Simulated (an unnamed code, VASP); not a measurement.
# Cross-check of BaO between VASP and the unnamed code, part 2 of 2

Wanted: the spread between two codes on one cell, functional and k mesh. The cell is taken from a series of runs on this material, whose earlier steps may have relaxed, scaled, displaced or heated it; both programs get it as it stands.

VASP 6.6.1 and the unnamed code.

So far: Starting point; VASP: relaxation of cell and atoms, LDA.

## (3) the unnamed code: relaxation of cell and atoms, LDA

Level of this step: the unnamed code beside VASP: Kohn-Sham DFT, plane waves, LDA (unnamed code).

The unnamed code runs on its default PAW (the set named soft_2) files.

The same cell, functional (in two slightly different forms), mesh and smearing now go to the unnamed code, which takes its cutoff from its data sets.

File input.yaml:

```yaml
crystal:
  lattice:
    - [3.7034909903, 0.0, 0.0]
    - [-1.8517454952, 3.2073172803, 0.0]
    - [0.0, 0.0, 6.4721993599]
  atoms:
    - { symbol: Ba, position: [0.3333333333, 0.6666666667, 0.25] }
    - { symbol: Ba, position: [0.6666666667, 0.3333333333, 0.75] }
    - { symbol: O, position: [0.0, 0.0, 0.5] }
    - { symbol: O, position: [0.0, 0.0, 0.0] }
kpoints:
  mp_grid: { grid: [9, 9, 4] }
hamiltonian:
  xc: lda
scf:
  occupations: { method: gaussian, width: 0.02 }
output:
  forces: true
  stress: true
  eigenvalues: true
relax:
  adjacent_minimum: "off"
  f_tol: 0.005
  max_steps: 80
  cell: { stress_tol: 0.05 }
```

Command:

```console
$ dft run input.yaml --threads 4 --pin off --max-ram 7168MiB --backend cpu --events-out ev --progress --plain --runs-dir out
```

Numbers of over 12 decimals in the logs are rounded to 6 here.

The log of the run:

```text
Engine: dft, aarch64-unknown-linux-gnu
Pseudopotentials: kind: paw
Pseudopotential: Ba, paw, valence charge 10, recommended cutoff 420 eV (normal), Ba.paw
Pseudopotential: O, paw, valence charge 6, recommended cutoff 420 eV (normal), O.paw
Functional definition: SPW92
  exchange = slater_x
  correlation = pw_c
Crystal: 4 atoms, lattice volume = 76.879 Å³
Basis set: ecut = 420 eV, 1521 PW (Γ)
Bands: 20, of which v1, the nominal top of the filled ones, is band 16 counted from 1 (15 counted from 0)
Symmetry: 24 space group operations
Space group: P63/mmc (ITA 194), of the structure as read, at distance tolerance 4.3e-5 Å
k-points: 36 of 324
Non-local potential: Ba, projectors of the file, l = 0: 3, l = 1: 2, l = 2: 2, l = 3: 2
Non-local potential: O, projectors of the file, l = 0: 2, l = 1: 2, l = 2: 1
PAW form: soft (Blöchl's): semilocal exchange-correlation on the pseudo side does not see the compensation charge
PAW frozen core: Ba, regenerated for the run's functional, and the local potential with it (the file was generated under x = pbe(κ = 0.804, μ = 0.219515), c = pbe(β = 0.066725))
PAW frozen core: O, regenerated for the run's functional, and the local potential with it (the file was generated under x = pbe(κ = 0.804, μ = 0.219515), c = pbe(β = 0.066725))
PAW one-centre angular grid: Ba, 194 points (default); XC on 64 Gauss nodes
PAW one-centre angular grid: O, 110 points (default); XC on 64 Gauss nodes
Initial density: superposition of atomic densities (neutral atoms: chi_scale 0, normalization atom), corrected by the library's trained network
Initial wavefunctions: pseudopotential atomic-orbital guess
Functional: x = slater, c = lda
SCF iter   1: F=—  HF=-12675.266189 eV  |F-HF|=—  |Δ(HF+E_count)|=         —  Δρ=1.26e-2  dr2=1.22e-1  ethr=1.77e-3  ⟨swp⟩=6.9  Hψ=4185  notcnv=0
preconditioner: auto → Resta (q_TF=auto, 2.357 Å⁻¹)  ε∞=4.5  [insulator: Δε(μ)=2.222 eV  Ē_g=11.920 eV  σ=0.020 eV  W_gap=1.00  n_scr=22 (ndim 8)  ℏωp=22.4 eV  f_vac=0.000  D(μ)=0.00/eV (n_scr^D=0)  ε∞_Penn≈4.5]
SCF iter   2: F=—  HF=-12675.243895 eV  |F-HF|=—  |Δ(HF+E_count)|=   2.23e-2  Δρ=6.19e-3  dr2=1.67e-2  ethr=3.81e-4  ⟨swp⟩=2.5  Hψ=1457  notcnv=0
SCF iter   3: F=—  HF=-12675.240070 eV  |F-HF|=—  |Δ(HF+E_count)|=   3.82e-3  Δρ=1.92e-3  dr2=1.65e-3  ethr=5.23e-5  ⟨swp⟩=2.1  Hψ=1219  notcnv=0
SCF iter   4: F=—  HF=-12675.239634 eV  |F-HF|=—  |Δ(HF+E_count)|=   4.37e-4  Δρ=2.38e-4  dr2=4.16e-5  ethr=5.14e-6  ⟨swp⟩=1.6  Hψ=964  notcnv=0
SCF iter   5: F=—  HF=-12675.239629 eV  |F-HF|=—  |Δ(HF+E_count)|=   4.77e-6  Δρ=4.12e-5  dr2=1.41e-6  ethr=1.30e-7  ⟨swp⟩=2.4  Hψ=1292  notcnv=0
SCF iter   6: F=-12675.239629 eV  HF=-12675.239629 eV  |F-HF|=5.15e-10  |Δ(HF+E_count)|=   2.92e-7  Δρ=6.15e-6  dr2=2.69e-8  ethr=3.13e-10  ⟨swp⟩=6.4  Hψ=3567  notcnv=0
SCF 1 converged in 6 iterations: F = -12675.239629 eV  dr2 = 2.69e-8
  greatest PAW one-centre occupation: 0.956 electrons in one spin orbital (limit 2), on the Ba atom at site 1 (counted from 0), in its partial waves of l = 0
relax step   1: F+E_penalty+E_count = -12675.23962915 eV  Δ(F+E_penalty+E_count) = +0.000e0 eV  max|allowed force component| = 2.891e-19 eV/Å  Δτ_max = 0.0000 Å  P = -0.015 GPa  Ω = 76.879 Å³  (6 SCF iters, dr2 threshold 1.00e-7 eV, accepted)
Initial density: handed on by an earlier stage of this run
Initial wavefunctions: pseudopotential atomic-orbital guess (no wavefunctions were taken with the density)
iter 1 solved again at ethr=4.94e-7 eV; its pass at ethr=3.10e-3 eV (dr2=1.58e-4 eV) is discarded
SCF iter   1: F=—  HF=-12675.239629 eV  |F-HF|=—  |Δ(HF+E_count)|=         —  Δρ=5.51e-6  dr2=2.27e-8  ethr=4.94e-7  ⟨swp⟩=2.3  Hψ=5860  notcnv=0
eigensolver tolerance schedule: the retry pair's looser diagonalisation over-reported the residual by 6965.21 of it (diagonalisation noise at an unbounded share of the residual, at the tolerance the schedule requests for it); recorded, not acted on — ethr = c·dr2/N_el stays at c = 1.0e-1
preconditioner: auto → Resta (q_TF=auto, 2.357 Å⁻¹)  ε∞=4.5  [insulator: Δε(μ)=2.413 eV  Ē_g=12.005 eV  σ=0.020 eV  W_gap=1.00  n_scr=22 (ndim 8)  ℏωp=22.4 eV  f_vac=0.000  D(μ)=0.00/eV (n_scr^D=0)  ε∞_Penn≈4.5]
SCF iter   2: F=—  HF=-12675.239629 eV  |F-HF|=—  |Δ(HF+E_count)|=   1.93e-7  Δρ=3.13e-6  dr2=7.41e-9  ethr=7.09e-11  ⟨swp⟩=3.0  Hψ=1842  notcnv=0
SCF iter   3: F=—  HF=-12675.239629 eV  |F-HF|=—  |Δ(HF+E_count)|=   4.49e-9  Δρ=8.83e-7  dr2=8.19e-10  ethr=2.32e-11  ⟨swp⟩=1.6  Hψ=930  notcnv=0
SCF iter   4: F=—  HF=-12675.239629 eV  |F-HF|=—  |Δ(HF+E_count)|=  1.87e-10  Δρ=4.52e-7  dr2=8.87e-11  ethr=2.56e-12  ⟨swp⟩=2.0  Hψ=935  notcnv=0
SCF iter   5: F=—  HF=-12675.239629 eV  |F-HF|=—  |Δ(HF+E_count)|=  1.82e-12  Δρ=3.39e-7  dr2=8.18e-11  ethr=1.00e-12  ⟨swp⟩=5.0  Hψ=2831  notcnv=0
SCF iter   6: F=-12675.239629 eV  HF=-12675.239629 eV  |F-HF|=1.82e-12  |Δ(HF+E_count)|=  2.00e-11  Δρ=3.28e-8  dr2=8.76e-13  ethr=1.00e-12  ⟨swp⟩=3.2  Hψ=2555  notcnv=0
SCF 2 converged in 6 iterations: F = -12675.239629 eV  dr2 = 8.76e-13
relax step   2: F+E_penalty+E_count = -12675.23962916 eV  Δ(F+E_penalty+E_count) = -8.580e-9 eV  max|allowed force component| = 6.144e-19 eV/Å  Δτ_max = 0.0000 Å  P = -0.015 GPa  Ω = 76.879 Å³  stress off target by 1.66e-2 GPa  SCF on the basis re-selected at this cell (its energy is not comparable with the rows above)  (6 SCF iters)
basis re-selected at this cell: Δ(F+E_penalty+E_count) = -8.580e-9 eV, ΔP = -0.000 GPa vs the last step (what re-selecting the basis moved, of the pressure what is left beyond the Pulay correction that the steps carried, after the strain that the cell walked since its last selection, with what the two solves' SCF thresholds leave and, on support functions, any second-order correction that the steps lacked; it is no m [...]
SCF converged after 6 iterations
Free energy (F): -12675.239629 eV
Harris-Foulkes:  -12675.239629 eV  (|F-HF|=1.82e-12)
Internal energy: -12675.239629 eV  (E = F + TS)
E sigma→0 (E₀):  -12675.239629 eV
Fermi energy:    10.683970 eV
--- Per-component energies (eV) ---
  E_band       = 1.393425
  E_kinetic    = 691.660532
  E_local      = -1046.364710  (includes V_loc(G=0)·N_el)
  E_nonlocal   = 220.705837
  E_hartree    = 375.180632
  E_xc         = -483.909685
  E_vxc        = -464.866222  (∫ρ·V_xc dr)
  E_paw        = -10409.143441  (= ΣΔE_a)
  E_vpaw       = -150.108184  (= ΣTr[D̂ρ^β])
  E_aug_tail   = 0.004882  (compensation charges beyond the density's cutoff)
  E_ewald      = -2024.132550
  E_core_change = 0.758874  (= ΣΔE_core)
  E_smearing   = -0.000000  (= −TS)
  E_closure    = 0.000000  (closes the sum)
  Σ components = -12675.239629   (vs F -12675.239629, Δ=0.00e0)
--- Forces (eV/Å), atoms counted from 1 ---
  atom   1  Ba    -0.00000000    -0.00000000     0.00000000
  atom   2  Ba     0.00000000     0.00000000     0.00000000
  atom   3  O      0.00000000     0.00000000     0.00000000
  atom   4  O      0.00000000     0.00000000    -0.00000000
  max |Σ_I F_I| component: 4.34e-19 eV/Å
--- Stress (GPa, compression-positive) ---
       -0.016612      -0.000000      -0.000000
       -0.000000      -0.016612       0.000000
       -0.000000       0.000000      -0.010937
  P = ⅓ Tr σ = -0.0147 GPa (-0.147 kbar)
--- Band table (eV; the first three rows and the last of 36) ---
  k-point 0: bands = [... 12 lower, 8.3454, 8.3794, 8.3794, 9.4036, 12.8538, 13.2413, 13.6114, 14.8183]
  k-point 1: bands = [... 12 lower, 8.3326, 8.3567, 8.3567, 8.9395, 13.2922, 13.3535, 13.9486, 15.0868]
  k-point 2: bands = [... 12 lower, 8.3269, 8.3269, 8.3269, 8.3269, 13.5399, 13.5399, 15.3253, 15.3253]
  k-point 35: bands = [... 12 lower, 8.5301, 8.5301, 9.4773, 9.4773, 14.2793, 14.2793, 14.9308, 14.9308]
--- Relaxed structure (1 steps of the walk, 1 accepted, 1 SCFs on fresh bases) ---
  F+E_penalty+E_count = -12675.23962916 eV   max|allowed force component| = 6.144e-19 eV/Å   (the final SCF, on the basis selected at the relaxed cell)
  cell:  # Å, volume = 76.8785 Å³
    - [3.703491, 2.8867512345066995e-11, 0.0]
    - [-1.851745, 3.207317, 0.0]
    - [0.0, 0.0, 6.4721993599]
  atoms:
    - { symbol: Ba, position: [0.333333, 0.666667, 0.25] }
    - { symbol: Ba, position: [0.666667, 0.333333, 0.75] }
    - { symbol: O, position: [0.0, 0.0, 0.5] }
    - { symbol: O, position: [0.0, 0.0, 0.0] }
```

Wall time 4 s (4 threads of Arm Neoverse N1, shared host); peak memory 0.38 GiB.

## (4) Side by side

Known differences besides the potentials themselves: the two LDA forms differ slightly; the cutoff is 420 eV in the unnamed code and 600 eV in VASP; VASP's log shows a relativistic correction to its local exchange, the unnamed code's none; the unnamed code adds a Pulay correction to the stress that steers its cell, VASP none. Total energies have different zeros and are not compared.

The two programs side by side:

```csv
quantity,unnamed code,VASP,difference
volume (Å³),76.88,79.01,-2.70 %
"edge a after relaxation, in the typed setting (Å)",3.704,3.741,-1.00 %
"edge c after relaxation, in the typed setting (Å)",6.472,6.519,-0.73 %
```

## (5) Outcome

* difference in volume (relaxation of cell and atoms, LDA): -2.7 %

In words: The difference in volume is -2.7 % (relaxation of cell and atoms, LDA), beyond the 1.2 % picked in this series as the mark of a large difference, as far as the stopping tolerances let one tell. What causes the difference of the relaxation of cell and atoms, LDA pair stays open here. Such differences can come from data sets, numerical settings and the points named under the comparisons, not from the functional's error against experiment.

[Lines on the potential files, build, host, timing and source positions are cut from VASP's logs without a mark.]

[Logs are printed without paths, hosts, clocks, repeated set-up lines and the standing remarks that a program may print on its own settings, such as how far it seeks lower states.]

[Hosts, paths, dates, database ids (printed as entryN), source tags and the programs' standing remarks are cut or masked in the printed files.]

[VASP runs that did not converge can be left out without a line of their own.]
